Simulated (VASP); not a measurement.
# Relaxed cell of LaC2: a test of cutoff and mesh, part 2 of 2

How far does the relaxed cell of LaC2 depend on cutoff and k mesh? The starting structure is a measured crystal structure from the Crystallography Open Database. The first relaxation on each setting starts from this cell expanded by 3 % in volume.

VASP 6.6.1.

Results so far: reference 16.46 Å³ an atom; a cutoff of 400 eV 16.32 Å³ an atom; a 7×7×7 mesh 16.46 Å³ an atom.

## 5. Relaxation with a cutoff of 680 eV

Level of this step: PBEsol; plane waves and PAW (La, C) (VASP).

Against step 2 the input has ENCUT = 680. This run starts from the cell of an earlier relaxation, which isn't shown; the restart sets up the plane waves anew.

Input file INCAR:

```
SYSTEM = LaC2
PREC = Accurate
ENCUT = 680
EDIFF = 1E-06
NELM = 100
ISMEAR = 1
SIGMA = 0.15
LREAL = .FALSE.
ALGO = Normal
GGA = PS
NBANDS = 15
LORBIT = 11
LWAVE = .FALSE.
LCHARG = .FALSE.
KPAR = 4
IBRION = 2
NSW = 50
ISIF = 3
EDIFFG = -0.006
```

Input file POSCAR:

```
LaC2
1.0
   -1.9441337588      1.9441337588      3.2633803142
    1.9441337588     -1.9441337588      3.2633803142
    1.9441337588      1.9441337588     -3.2633803142
La C
1 2
Direct
    0.0000000000      0.0000000000      0.0000000000
    0.5993751606      0.5993751606      0.0000000000
    0.4006248394      0.4006248394      0.0000000000
```

Input file KPOINTS:

```
Automatic mesh
0
Gamma
12 12 12
0 0 0
```

PAW data sets: La and C (PBE family, release 64).

Command:

```console
$ mpirun -np 4 vasp_std
```

What it wrote:

```text
[... set-up lines as in an earlier step ...]
 entering main loop
       N       E                     dE             d eps       ncg     rms          rms(c)
DAV:   1     0.173086175947E+03    0.17309E+03   -0.84609E+03  4962   0.210E+03
DAV:   2     0.215445542273E+00   -0.17287E+03   -0.16534E+03  6914   0.267E+02
DAV:   3    -0.262390398952E+02   -0.26454E+02   -0.25301E+02  8385   0.137E+02
DAV:   4    -0.273602348016E+02   -0.11212E+01   -0.11186E+01  7348   0.283E+01
[...]
DAV:  13    -0.250165162201E+02   -0.78159E-05   -0.44924E-05  8737   0.495E-02    0.105E-02
DAV:  14    -0.250165190577E+02   -0.28377E-05   -0.21909E-05  7050   0.401E-02    0.197E-03
DAV:  15    -0.250165191634E+02   -0.10571E-06   -0.17390E-06  6297   0.151E-02
   1 F= -.25016519E+02 E0= -.25016397E+02  d E =-.250165E+02
[...]
reached required accuracy - stopping structural energy minimisation
```

The job ended after 35 s (4 MPI ranks of Intel Xeon Platinum 8488C (Sapphire Rapids), shared host; peak memory 1.5 GiB).

From OUTCAR (step 5):

```text
  Total        0.0020098      0.0020098     -0.0085200      0.0000000      0.0000000      0.0000000
  in kB        0.0652670      0.0652670     -0.2766747      0.0000000      0.0000000      0.0000000
  external PRESSURE =      -0.0487136 kB  Pullay stress =       0.0000000 kB

 POSITION                                       TOTAL-FORCE (eV/Angst)
 -----------------------------------------------------------------------------------
      0.00000      0.00000      0.00000        -0.000000     -0.000000     -0.000000
      0.00000      0.00000      3.91198        -0.000000     -0.000000     -0.001250
      0.00000      0.00000      2.61478         0.000000      0.000000      0.001250
 -----------------------------------------------------------------------------------
    total drift:                                0.000000      0.000000      0.000000

  FREE ENERGIE OF THE ION-ELECTRON SYSTEM (eV)
  ---------------------------------------------------
  free  energy   TOTEN  =       -25.0165191634 eV

  energy  without entropy=      -25.0161517233  energy(sigma->0) =      -25.01639668

[... 2 parts as in an earlier step ...]

[... 2 further parts left out ...]
[key lines of the parts left out:]
E-fermi :   7.4347
```

With a cutoff of 680 eV the cell ends at 16.446 Å³ an atom, -0.12 % from the reference; the bulk modulus is 99.5 GPa against 98.9 GPa.

## 6. Relaxation with an 18×18×18 mesh

Against step 2 the input has an 18×18×18 mesh. This run starts from the cell of an earlier relaxation, which isn't shown; the restart sets up the plane waves anew.

INCAR: that of step 5 with these lines changed.

```diff
@@ -2,3 +2,3 @@
 PREC = Accurate
-ENCUT = 680
+ENCUT = 520
 EDIFF = 1E-06
```

Input file POSCAR:

```
LaC2
1.0
   -1.9446052641      1.9446052641      3.2654469269
    1.9446052641     -1.9446052641      3.2654469269
    1.9446052641      1.9446052641     -3.2654469269
La C
1 2
Direct
    0.0000000000      0.0000000000      0.0000000000
    0.5992917876      0.5992917876      0.0000000000
    0.4007082124      0.4007082124      0.0000000000
```

Input file KPOINTS:

```
Automatic mesh
0
Gamma
18 18 18
0 0 0
```

Command:

```console
$ mpirun -np 4 vasp_std
```

What it wrote:

```text
[... set-up lines as in an earlier step ...]
 entering main loop
       N       E                     dE             d eps       ncg     rms          rms(c)
DAV:   1     0.157727069855E+03    0.15773E+03   -0.71004E+03 14656   0.170E+03
DAV:   2    -0.175294366518E+01   -0.15948E+03   -0.15262E+03 20099   0.256E+02
DAV:   3    -0.262336737766E+02   -0.24481E+02   -0.23393E+02 24230   0.126E+02
DAV:   4    -0.273628766184E+02   -0.11292E+01   -0.11239E+01 22214   0.280E+01
[...]
DAV:  13    -0.250122891320E+02   -0.66317E-05   -0.39356E-05 25597   0.428E-02    0.803E-03
DAV:  14    -0.250122905694E+02   -0.14374E-05   -0.14291E-05 20782   0.286E-02    0.173E-03
DAV:  15    -0.250122906457E+02   -0.76310E-07   -0.11027E-06 17243   0.128E-02
   1 F= -.25012291E+02 E0= -.25012116E+02  d E =-.250123E+02
[...]
reached required accuracy - stopping structural energy minimisation
```

Wall time 58 s (4 MPI ranks); peak memory 2.1 GiB; 3.6 min of CPU time.

OUTCAR, selected parts (step 6):

```text
  Total       -0.0029139     -0.0029139     -0.0020012      0.0000000      0.0000000      0.0000000
  in kB       -0.0945186     -0.0945186     -0.0649130      0.0000000      0.0000000      0.0000000
  external PRESSURE =      -0.0846501 kB  Pullay stress =       0.0000000 kB

 POSITION                                       TOTAL-FORCE (eV/Angst)
 -----------------------------------------------------------------------------------
      0.00000      0.00000      0.00000        -0.000000     -0.000000      0.000000
      0.00000      0.00000      3.91391         0.000000      0.000000      0.000748
      0.00000      0.00000      2.61698        -0.000000     -0.000000     -0.000748
 -----------------------------------------------------------------------------------
    total drift:                                0.000000      0.000000      0.000000

  FREE ENERGIE OF THE ION-ELECTRON SYSTEM (eV)
  ---------------------------------------------------
  free  energy   TOTEN  =       -25.0122906457 eV

  energy  without entropy=      -25.0117660159  energy(sigma->0) =      -25.01211577

[... 1 part as in an earlier step ...]

[... 3 further parts left out ...]
[key lines of the parts left out:]
E-fermi :   7.4277
```

With an 18×18×18 mesh the cell ends at 16.464 Å³ an atom, +0.00 % from the reference; the bulk modulus is 98.7 GPa against 98.9 GPa.

## 7. All runs side by side

| run | volume (Å³/atom) | change (%) | bulk modulus (GPa) | pressure left (GPa) | core minutes |
| --- | --- | --- | --- | --- | --- |
| reference | 16.465 | - | 98.9 | -0.01 | 15.4 |
| a cutoff of 400 eV | 16.325 | -0.85 | 102.1 | 0.0 | 12.8 |
| a 7×7×7 mesh | 16.462 | -0.02 | 99.0 | -0.01 | 4.87 |
| a cutoff of 680 eV | 16.446 | -0.12 | 99.5 | 0.0 | 30.1 |
| an 18×18×18 mesh | 16.464 | 0.0 | 98.7 | -0.01 | 26.0 |

Core minutes are wall time times ranks, summed over the relaxations behind a row (those for a bulk modulus apart), on shared hosts.

## 8. Summary of results

| Item | Value |
| --- | --- |
| volume of the reference | 16.46 Å³/atom |
| volume against the reference, a cutoff of 400 eV | -0.85 % |
| volume against the reference, a 7×7×7 mesh | -0.02 % |
| volume against the reference, a cutoff of 680 eV | -0.12 % |
| volume against the reference, an 18×18×18 mesh | +0.00 % |

What this shows: The volume moves most with a cutoff of 400 eV: -0.85 % against the reference (520 eV, 12×12×12 mesh). On finer settings it changes by -0.12 % with a cutoff of 680 eV and +0.00 % with an 18×18×18 mesh. A cell that shrinks at the lower cutoff is the usual mark of Pulay stress, the error that a plane-wave basis makes when it is kept while the volume changes. The bulk modulus is more sensitive: it changes by +3.2 % with a cutoff of 400 eV. Further runs on this material are not shown.

[Lines on the potential files, build, host, timing and source positions are cut from VASP's logs without a mark.]

[Logs are printed without paths, hosts, clocks, repeated set-up lines and the standing remarks that a program may print on its own settings, such as how far it seeks lower states.]

[Hosts, paths, dates, database ids (printed as entryN), source tags and the programs' standing remarks are cut or masked in the printed files.]
